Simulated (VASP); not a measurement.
# KCuCl3 (Pm-3m) in VASP: notebook, part 2 of 2

VASP 6.6.1. Earlier steps stand in the parts before.

## (3) Single point, PBEsol

This run uses another cell than the first one, of 21.41 Å³/atom, 1.053 times its volume.

INCAR

```
SYSTEM = KCuCl3
ALGO = Normal ; EDIFF = 1E-6
ENCUT = 520 ; GGA = PS
ISIF = 2 ; ISMEAR = -1
LASPH = .TRUE. ; LCHARG = .FALSE.
LREAL = .FALSE. ; LWAVE = .FALSE.
NBANDS = 28 ; NELM = 60
PREC = Accurate ; SIGMA = 0.1
```

KPOINTS

```
k-points
0
G
  5 5 5
  0 0 0
```

POSCAR

```
KCuCl3
1.0
    4.7485395958      0.0000000000      0.0000000000
    0.0000000000      4.7485395958      0.0000000000
    0.0000000000      0.0000000000      4.7485395958
K Cu Cl
1 1 3
Direct
    0.0000000000      0.0000000000      0.0000000000
    0.5000000000      0.5000000000      0.5000000000
    0.0000000000      0.5000000000      0.5000000000
    0.5000000000      0.0000000000      0.5000000000
    0.5000000000      0.5000000000      0.0000000000
```

Potentials or basis: VASP PAW PBE potentials, release 64 (K_sv, Cu, Cl).

Run with:

```bash
$ cat potpaw_PBE.64/K_sv/POTCAR potpaw_PBE.64/Cu/POTCAR potpaw_PBE.64/Cl/POTCAR > POTCAR
$ mpirun -np 1 vasp_std > vasp.out
```

OUTCAR:

```text
SYSTEM = KCuCl3
   EDIFF = 1E-6
   ENCUT = 520
   GGA = PS
   ISIF = 2
   ISMEAR = -1
   LASPH = .TRUE.
   LREAL = .FALSE.
   NELM = 60
   PREC = Accurate

 ion  position               nearest neighbor table
   1  0.000  0.000  0.000-
   2  0.500  0.500  0.500-   3 2.37   4 2.37   5 2.37   5 2.37   4 2.37   3 2.37
   3  0.000  0.500  0.500-   2 2.37   2 2.37
   4  0.500  0.000  0.500-   2 2.37   2 2.37
   5  0.500  0.500  0.000-   2 2.37   2 2.37

  LATTYP: Found a simple cubic cell.
 ALAT       =     4.7485395958

  Lattice vectors:

 A1 = (   4.7485395958,   0.0000000000,   0.0000000000)
 A2 = (   0.0000000000,   4.7485395958,   0.0000000000)
 A3 = (   0.0000000000,   0.0000000000,   4.7485395958)

Analysis of symmetry for initial positions (statically):
=====================================================================
 Subroutine PRICEL returns:
 Original cell was already a primitive cell.

 Routine SETGRP: Setting up the symmetry group for a
 simple cubic supercell.

 Subroutine GETGRP returns: Found 48 space group operations
 (whereof 48 operations were pure point group operations)
 out of a pool of 48 trial point group operations.

The static configuration has the point symmetry O_h .

Analysis of symmetry for dynamics (positions and initial velocities):
=====================================================================
 Subroutine PRICEL returns:
 Original cell was already a primitive cell.

 Routine SETGRP: Setting up the symmetry group for a
 simple cubic supercell.

 Subroutine GETGRP returns: Found 48 space group operations
 (whereof 48 operations were pure point group operations)
 out of a pool of 48 trial point group operations.

The dynamic configuration has the point symmetry O_h .

 Subroutine INISYM returns: Found 48 space group operations
 (whereof 48 operations are pure point group operations),
 and found     1 'primitive' translations

----------------------------------------------------------------------------------------

                                     Primitive cell

  volume of cell :     107.0731

  direct lattice vectors                    reciprocal lattice vectors
     4.748539596  0.000000000  0.000000000     0.210591063  0.000000000  0.000000000
     0.000000000  4.748539596  0.000000000     0.000000000  0.210591063  0.000000000
     0.000000000  0.000000000  4.748539596     0.000000000  0.000000000  0.210591063

  length of vectors
     4.748539596  4.748539596  4.748539596     0.210591063  0.210591063  0.210591063

  position of ions in fractional coordinates (direct lattice)
     0.000000000  0.000000000  0.000000000
     0.500000000  0.500000000  0.500000000
     0.000000000  0.500000000  0.500000000
     0.500000000  0.000000000  0.500000000
     0.500000000  0.500000000  0.000000000

  ion indices of the primitive-cell ions
   primitive index   ion index
                 1           1
                 2           2
                 3           3
                 4           4
                 5           5
[... 21 lines left out ...]

 Subroutine IBZKPT returns following result:
 ===========================================

 Found     10 irreducible k-points:

 Following reciprocal coordinates:
            Coordinates               Weight
  0.000000  0.000000  0.000000      1.000000
  0.200000  0.000000  0.000000      6.000000
  0.400000  0.000000  0.000000      6.000000
  0.200000  0.200000  0.000000     12.000000
  0.400000  0.200000  0.000000     24.000000
  0.400000  0.400000  0.000000     12.000000
  0.200000  0.200000  0.200000      8.000000
  0.400000  0.200000  0.200000     24.000000
  0.400000  0.400000  0.200000     24.000000
  0.400000  0.400000  0.400000      8.000000
   k-points           NKPTS =     10   k-points in BZ     NKDIM =     10   number of bands    NBANDS=     28
   number of dos      NEDOS =    301   number of ions     NIONS =      5
   total plane-waves  NPLWV =  46656
   dimension x,y,z NGX =    36 NGY =   36 NGZ =   36
   dimension x,y,z NGXF=    72 NGYF=   72 NGZF=   72
   ions per type =               1   1   3
   NGX,Y,Z   is equivalent  to a cutoff of  12.60, 12.60, 12.60 a.u.
   NGXF,Y,Z  is equivalent  to a cutoff of  25.21, 25.21, 25.21 a.u.
 SYSTEM =  KCuCl3
   PREC   = accura    normal or accurate (medium, high low for compatibility)
   ISTART =      0    job   : 0-new  1-cont  2-samecut
   ICHARG =      2    charge: 1-file 2-atom 10-const
   ISPIN  =      1    spin polarized calculation?
   LNONCOLLINEAR =      F non collinear calculations
   LSORBIT =      F    spin-orbit coupling
   LASPH  =      T    aspherical Exc in radial PAW
   ENCUT  =  520.0 eV  38.22 Ry    6.18 a.u.   8.83  8.83  8.83*2*pi/ulx,y,z
   NELM   =     60;   NELMIN=  2; NELMDL= -5     # of ELM steps
   EDIFF  = 0.1E-05   stopping-criterion for ELM
   LREAL  =      F    real-space projection
   EDIFFG = 0.1E-04   stopping-criterion for IOM
   NSW    =      0    number of steps for IOM
   IBRION =     -1    ionic relax: 0-MD 1-quasi-New 2-CG
   NFREE  =      0    steps in history (QN), initial steepest desc. (CG)
   ISIF   =      2    stress and relaxation
   ISYM   =      2    0-nonsym 1-usesym 2-fastsym
   POTIM  = 0.5000    time-step for ionic-motion
   TEBEG  =    0.0;   TEEND  =   0.0 temperature during run
   PSTRESS=    0.0 pullay stress
   NELECT =      41.0000    total number of electrons
   NUPDOWN=      -1.0000    fix difference up-down
   EMIN   =  10.00;   EMAX   =-10.00  energy-range for DOS
   EFERMI =   0.00;   METHOD = LEGACY
   ISMEAR =    -1;   SIGMA  =   0.10  broadening in eV -4-tet -1-fermi 0-gaus
   EFERMI_NEDOS =   21; number of points for ismear=-14 and -15
   IALGO  =     38    algorithm
   IMIX   =      4    mixing-type and parameters
     AMIX     =   0.40;   BMIX     =  1.00
     AMIX_MAG =   1.60;   BMIX_MAG =  1.00
  volume/ion in A,a.u.               =      21.41       144.51
  Fermi-wavevector in a.u.,A,eV,Ry     =   1.188802  2.246509 19.228424  1.413249
  Thomas-Fermi vector in A             =   2.324923
   LORBIT       =      0    0 simple, 1 ext, 2 COOP (PROOUT), +10 PAW based schemes
   GGA     = PS    functional components
   LHFCALC =     F    Hartree Fock is set to
   AEXX    =    0.0000 exact exchange contribution
   IVDW    =     0    specifies the selected vdW correction
   LEPSILON=     F    determine dielectric tensor
   LRPA    =     F    only Hartree local field effects (RPA)
 non-spin polarized calculation
  energy-cutoff  :      520.00
  volume of cell :      107.07
 maximum number of plane-waves:      2911
 NGX is ok and might be reduce to    36
   NGX = 17   NGY = 17   NGZ = 17

 number of electron      41.0000014 magnetization

 Free energy of the ion-electron system (eV)
  ---------------------------------------------------
  ext. energy  EPLUGINS =         0.00000000
  ---------------------------------------------------
  free energy    TOTEN  =       -17.02757279 eV

  energy without entropy =      -16.98568480  energy(sigma->0) =      -17.00662880

 E-fermi :   1.7412     XC(G=0):  -9.4142

 val. band max:        1.6636572562   @ k =   0.4000   0.2000   0.2000
 cond. band min:       2.3498615177   @ k =   0.4000   0.4000   0.4000
 fundamental gap:      0.6862042615
 Fermi energy:         1.7411593172

 k-point     1 :       0.0000    0.0000    0.0000
  band No.  band energies     occupation
      1     -26.4550      2.00000
      2     -13.2718      2.00000
      3     -12.0444      2.00000
      4     -12.0444      2.00000
      5     -10.0241      2.00000
      6     -10.0241      2.00000
[... 299 lines left out ...]
     27      10.8079      0.00000
     28      10.8080      0.00000

------------------------ aborting loop because EDIFF is reached ----------------------------------------

  FORCE on cell =-STRESS in cart. coord.  units (eV):
  Direction    XX          YY          ZZ          XY          YZ          ZX
  --------------------------------------------------------------------------------------
  -------------------------------------------------------------------------------------
  Total        0.0554265      0.0554265      0.0554265      0.0000000      0.0000000     -0.0000000
  in kB        0.8293684      0.8293684      0.8293684      0.0000000      0.0000000     -0.0000000
  external PRESSURE =       0.8293684 kB  Pullay stress =       0.0000000 kB

 VOLUME and BASIS-vectors are now :
 -----------------------------------------------------------------------------
  energy-cutoff  :      520.00
  volume of cell :      107.07
      direct lattice vectors                 reciprocal lattice vectors
     4.748539596  0.000000000  0.000000000     0.210591063  0.000000000  0.000000000
     0.000000000  4.748539596  0.000000000     0.000000000  0.210591063  0.000000000
     0.000000000  0.000000000  4.748539596     0.000000000  0.000000000  0.210591063

 POSITION                                       TOTAL-FORCE (eV/Angst)
 -----------------------------------------------------------------------------------
      0.00000      0.00000      0.00000         0.000000      0.000000      0.000000
      2.37427      2.37427      2.37427         0.000000      0.000000      0.000000
      0.00000      2.37427      2.37427         0.000000      0.000000      0.000000
      2.37427      0.00000      2.37427         0.000000      0.000000      0.000000
      2.37427      2.37427      0.00000         0.000000      0.000000      0.000000
 -----------------------------------------------------------------------------------
    total drift:                                0.000000      0.000000      0.000000

  FREE ENERGIE OF THE ION-ELECTRON SYSTEM (eV)
  ---------------------------------------------------
  free  energy   TOTEN  =       -17.0275727903 eV

  energy  without entropy=      -16.9856848023  energy(sigma->0) =      -17.00662880
```

OSZICAR:

```text
N       E                     dE             d eps       ncg     rms          rms(c)
DAV:   1     0.382528185970E+03    0.38253E+03   -0.18335E+04   560   0.153E+03
DAV:   2     0.339944043093E+02   -0.34853E+03   -0.33068E+03   596   0.365E+02
DAV:   3    -0.169573756580E+02   -0.50952E+02   -0.50051E+02   760   0.137E+02
DAV:   4    -0.194212379620E+02   -0.24639E+01   -0.24541E+01   932   0.297E+01
DAV:   5    -0.194889010505E+02   -0.67663E-01   -0.67581E-01   796   0.413E+00    0.132E+01
DAV:   6    -0.185542059330E+02    0.93470E+00   -0.31033E+01   680   0.901E+01    0.101E+01
DAV:   7    -0.169799075702E+02    0.15743E+01   -0.75680E+00   680   0.722E+01    0.381E+00
DAV:   8    -0.170314461467E+02   -0.51539E-01   -0.99989E-01   644   0.535E+00    0.104E+00
DAV:   9    -0.170262629632E+02    0.51832E-02   -0.52669E-02   868   0.537E+00    0.186E-01
DAV:  10    -0.170275041046E+02   -0.12411E-02   -0.11380E-02   640   0.672E-01    0.133E-01
DAV:  11    -0.170275421521E+02   -0.38047E-04   -0.50459E-04   848   0.139E-01    0.577E-02
DAV:  12    -0.170275613038E+02   -0.19152E-04   -0.25943E-05   780   0.100E-01    0.312E-02
DAV:  13    -0.170275729574E+02   -0.11654E-04   -0.19777E-05   712   0.426E-02    0.614E-03
DAV:  14    -0.170275727903E+02    0.16713E-06   -0.51051E-07   576   0.236E-02
   1 F= -.17027573E+02 E0= -.17006629E+02  d E =-.418880E-01
```

stdout:

```text
POSCAR found type information on POSCAR K CuCl
 POSCAR found :  3 types and       5 ions
 scaLAPACK will be used
 -----------------------------------------------------------------------------
|                                                                             |
|                                                                             |
|     You enforced a specific xc type in the INCAR file but a different       |
|     I HOPE YOU KNOW WHAT YOU ARE DOING!                                     |
|                                                                             |
 -----------------------------------------------------------------------------

 LDA part: xc-table for (Slater+PW92), standard interpolation
 POSCAR, INCAR and KPOINTS ok, starting setup
 FFT: planning ... GRIDC
 FFT: planning ... GRID_SOFT
 FFT: planning ... GRID
 WAVECAR not read
 entering main loop
```

Wall time 42 s (1 thread of Intel Xeon Platinum 8375C at 2.90GHz (Ice Lake), shared host); peak memory 0.21 GiB.

What came out:

* Free energy: -17.0276 eV
* Pressure: 0.1 GPa
* Band gap on the k mesh: none (metal or under the smearing width)

Levels at points of the mesh, in eV from the Fermi level:
```tsv
k point	band 19	band 20	band 21	band 22	band 23	band 24
(0.00, 0.00, 0.00)	-1.17	-1.17	-1.17	2.69	5.00	6.20
```

Caveat: the PAW data sets were made with another functional, which shifts forces and pressure a little; an odd number of electrons without spin polarisation forces a metal; a magnetic or distorted state may lie lower; the run has no spin polarisation; semilocal functionals often make such compounds metallic where correlation or magnetic order opens a gap, which also shifts bond lengths. With open d or f shells a metallic result of PBEsol can be an artefact of self-interaction; +U or a hybrid may open a gap.

## (4) Single point, r2SCAN

This run uses another cell than the first one, of 22.09 Å³/atom, 1.086 times its volume.

POSCAR, as its differences from that of step 3:

```diff
@@ -2,5 +2,5 @@
 1.0
-    4.7485395958      0.0000000000      0.0000000000
-    0.0000000000      4.7485395958      0.0000000000
-    0.0000000000      0.0000000000      4.7485395958
+    4.7980520000      0.0000000000      0.0000000000
+    0.0000000000      4.7980520000      0.0000000000
+    0.0000000000      0.0000000000      4.7980520000
 K Cu Cl
```

INCAR.step1

```
SYSTEM = KCuCl3
  ALGO = Normal
  EDIFF = 1E-4
  ENCUT = 520
  GGA = PE
  ISMEAR = -1
  LASPH = .TRUE.
  LCHARG = .FALSE.
  LREAL = .FALSE.
  LWAVE = .TRUE.
  NBANDS = 28
  NELM = 60
  PREC = Accurate
  SIGMA = 0.1
```

INCAR.step2

```
SYSTEM = KCuCl3
  ALGO = Normal
  EDIFF = 1E-6
  ENCUT = 520
  ISIF = 2
  ISMEAR = -1
  ISTART = 1
  LASPH = .TRUE.
  LCHARG = .TRUE.
  LELF = .TRUE.
  LMIXTAU = .TRUE.
  LREAL = .FALSE.
  LVHAR = .TRUE.
  LWAVE = .FALSE.
  METAGGA = R2SCAN
  NBANDS = 28
  NELM = 60
  PREC = Accurate
  SIGMA = 0.1
```

KPOINTS is that of step 3.

Potentials or basis: VASP PAW PBE potentials, release 64 (K_sv, Cu, Cl).

Run with:

```bash
$ cat potpaw_PBE.64/K_sv/POTCAR potpaw_PBE.64/Cu/POTCAR potpaw_PBE.64/Cl/POTCAR > POTCAR
$ cp INCAR.step1 INCAR
$ mpirun -np 1 vasp_std > vasp.out
$ cp INCAR.step2 INCAR
$ mpirun -np 1 vasp_std > vasp.out
```

OUTCAR:

```text
SYSTEM = KCuCl3
   EDIFF = 1E-6
   ENCUT = 520
   ISIF = 2
   ISMEAR = -1
   ISTART = 1
   LASPH = .TRUE.
   LREAL = .FALSE.
   METAGGA = R2SCAN
   NELM = 60
   PREC = Accurate

 ion  position               nearest neighbor table
   1  0.000  0.000  0.000-
   2  0.500  0.500  0.500-   3 2.40   4 2.40   5 2.40   5 2.40   4 2.40   3 2.40
   3  0.000  0.500  0.500-   2 2.40   2 2.40
   4  0.500  0.000  0.500-   2 2.40   2 2.40
   5  0.500  0.500  0.000-   2 2.40   2 2.40

  LATTYP: Found a simple cubic cell.
 ALAT       =     4.7980520000

  Lattice vectors:

 A1 = (   4.7980520000,   0.0000000000,   0.0000000000)
 A2 = (   0.0000000000,   4.7980520000,   0.0000000000)
 A3 = (   0.0000000000,   0.0000000000,   4.7980520000)

Analysis of symmetry for initial positions (statically):
=====================================================================
 Subroutine PRICEL returns:
 Original cell was already a primitive cell.

 Routine SETGRP: Setting up the symmetry group for a
 simple cubic supercell.

 Subroutine GETGRP returns: Found 48 space group operations
[... 158 lines left out ...]

 val. band max:        1.2118912412   @ k =   0.4000   0.2000   0.2000
 cond. band min:       1.8599049733   @ k =   0.4000   0.4000   0.4000
 fundamental gap:      0.6480137321
 Fermi energy:         1.2872800717

 k-point     1 :       0.0000    0.0000    0.0000
  band No.  band energies     occupation
      1     -28.3418      2.00000
      2     -14.2972      2.00000
      3     -13.1603      2.00000
      4     -13.1603      2.00000
      5     -11.0674      2.00000
      6     -11.0674      2.00000
[... 299 lines left out ...]
     27      10.9898      0.00000
     28      10.9898      0.00000

------------------------ aborting loop because EDIFF is reached ----------------------------------------

  FORCE on cell =-STRESS in cart. coord.  units (eV):
  Direction    XX          YY          ZZ          XY          YZ          ZX
  --------------------------------------------------------------------------------------
  -------------------------------------------------------------------------------------
  Total       -0.0387114     -0.0387114     -0.0387114     -0.0000000     -0.0000000      0.0000000
  in kB       -0.5615056     -0.5615056     -0.5615056     -0.0000000     -0.0000000      0.0000000
  external PRESSURE =      -0.5615056 kB  Pullay stress =       0.0000000 kB

 VOLUME and BASIS-vectors are now :
 -----------------------------------------------------------------------------
  energy-cutoff  :      520.00
  volume of cell :      110.46
      direct lattice vectors                 reciprocal lattice vectors
     4.798052000  0.000000000  0.000000000     0.208417916  0.000000000  0.000000000
     0.000000000  4.798052000  0.000000000     0.000000000  0.208417916  0.000000000
     0.000000000  0.000000000  4.798052000     0.000000000  0.000000000  0.208417916

 POSITION                                       TOTAL-FORCE (eV/Angst)
 -----------------------------------------------------------------------------------
      0.00000      0.00000      0.00000         0.000000      0.000000      0.000000
      2.39903      2.39903      2.39903         0.000000      0.000000      0.000000
      0.00000      2.39903      2.39903         0.000000      0.000000      0.000000
      2.39903      0.00000      2.39903         0.000000      0.000000      0.000000
      2.39903      2.39903      0.00000         0.000000      0.000000      0.000000
 -----------------------------------------------------------------------------------
    total drift:                                0.000000      0.000000      0.000000

  FREE ENERGIE OF THE ION-ELECTRON SYSTEM (eV)
  ---------------------------------------------------
  free  energy   TOTEN  =       -41.6595984471 eV

  energy  without entropy=      -41.6177869297  energy(sigma->0) =      -41.63869269
```

Wall time 2.4 min (1 thread of Intel Xeon Platinum 8375C at 2.90GHz (Ice Lake), shared host); peak memory 0.22 GiB.

Results:

```yaml
Free_energy: -41.6596 eV
Pressure: -0.1 GPa
Band_gap_on_the_k_mesh: none (metal or under the smearing width)
```

Caveat: the PAW data sets were made with another functional, which shifts forces and pressure a little; an odd number of electrons without spin polarisation forces a metal; a magnetic or distorted state may lie lower; the run has no spin polarisation; semilocal functionals often make such compounds metallic where correlation or magnetic order opens a gap, which also shifts bond lengths. With open d or f shells a metallic result of r2SCAN can be an artefact of self-interaction; +U or a hybrid may open a gap.

## (5) The runs side by side

```tsv
level	potentials or basis	cell	gap on the mesh (eV)	pressure (GPa)
LDA	VASP PAW LDA potentials, release 64 (K_sv, Cu, Cl)	Pm-3m, 20.34 Å³/atom	none	0.1
PBEsol	VASP PAW PBE potentials, release 64 (K_sv, Cu, Cl)	Pm-3m, 21.41 Å³/atom	none	0.1
r2SCAN	VASP PAW PBE potentials, release 64 (K_sv, Cu, Cl)	Pm-3m, 22.09 Å³/atom	none	-0.1
```

Alike in all rows: task single point; no spin polarisation; k mesh 5 × 5 × 5; cutoff (eV) 520; smearing fermi-dirac 0.1 eV.

Caveats: an odd number of electrons without spin polarisation forces a metal; a magnetic or distorted state may lie lower; the run has no spin polarisation; semilocal functionals often make such compounds metallic where correlation or magnetic order opens a gap, which also shifts bond lengths; the PAW data sets were made with another functional, which shifts forces and pressure a little (some runs).

Absolute energies hang on the potentials; compare differences alone.
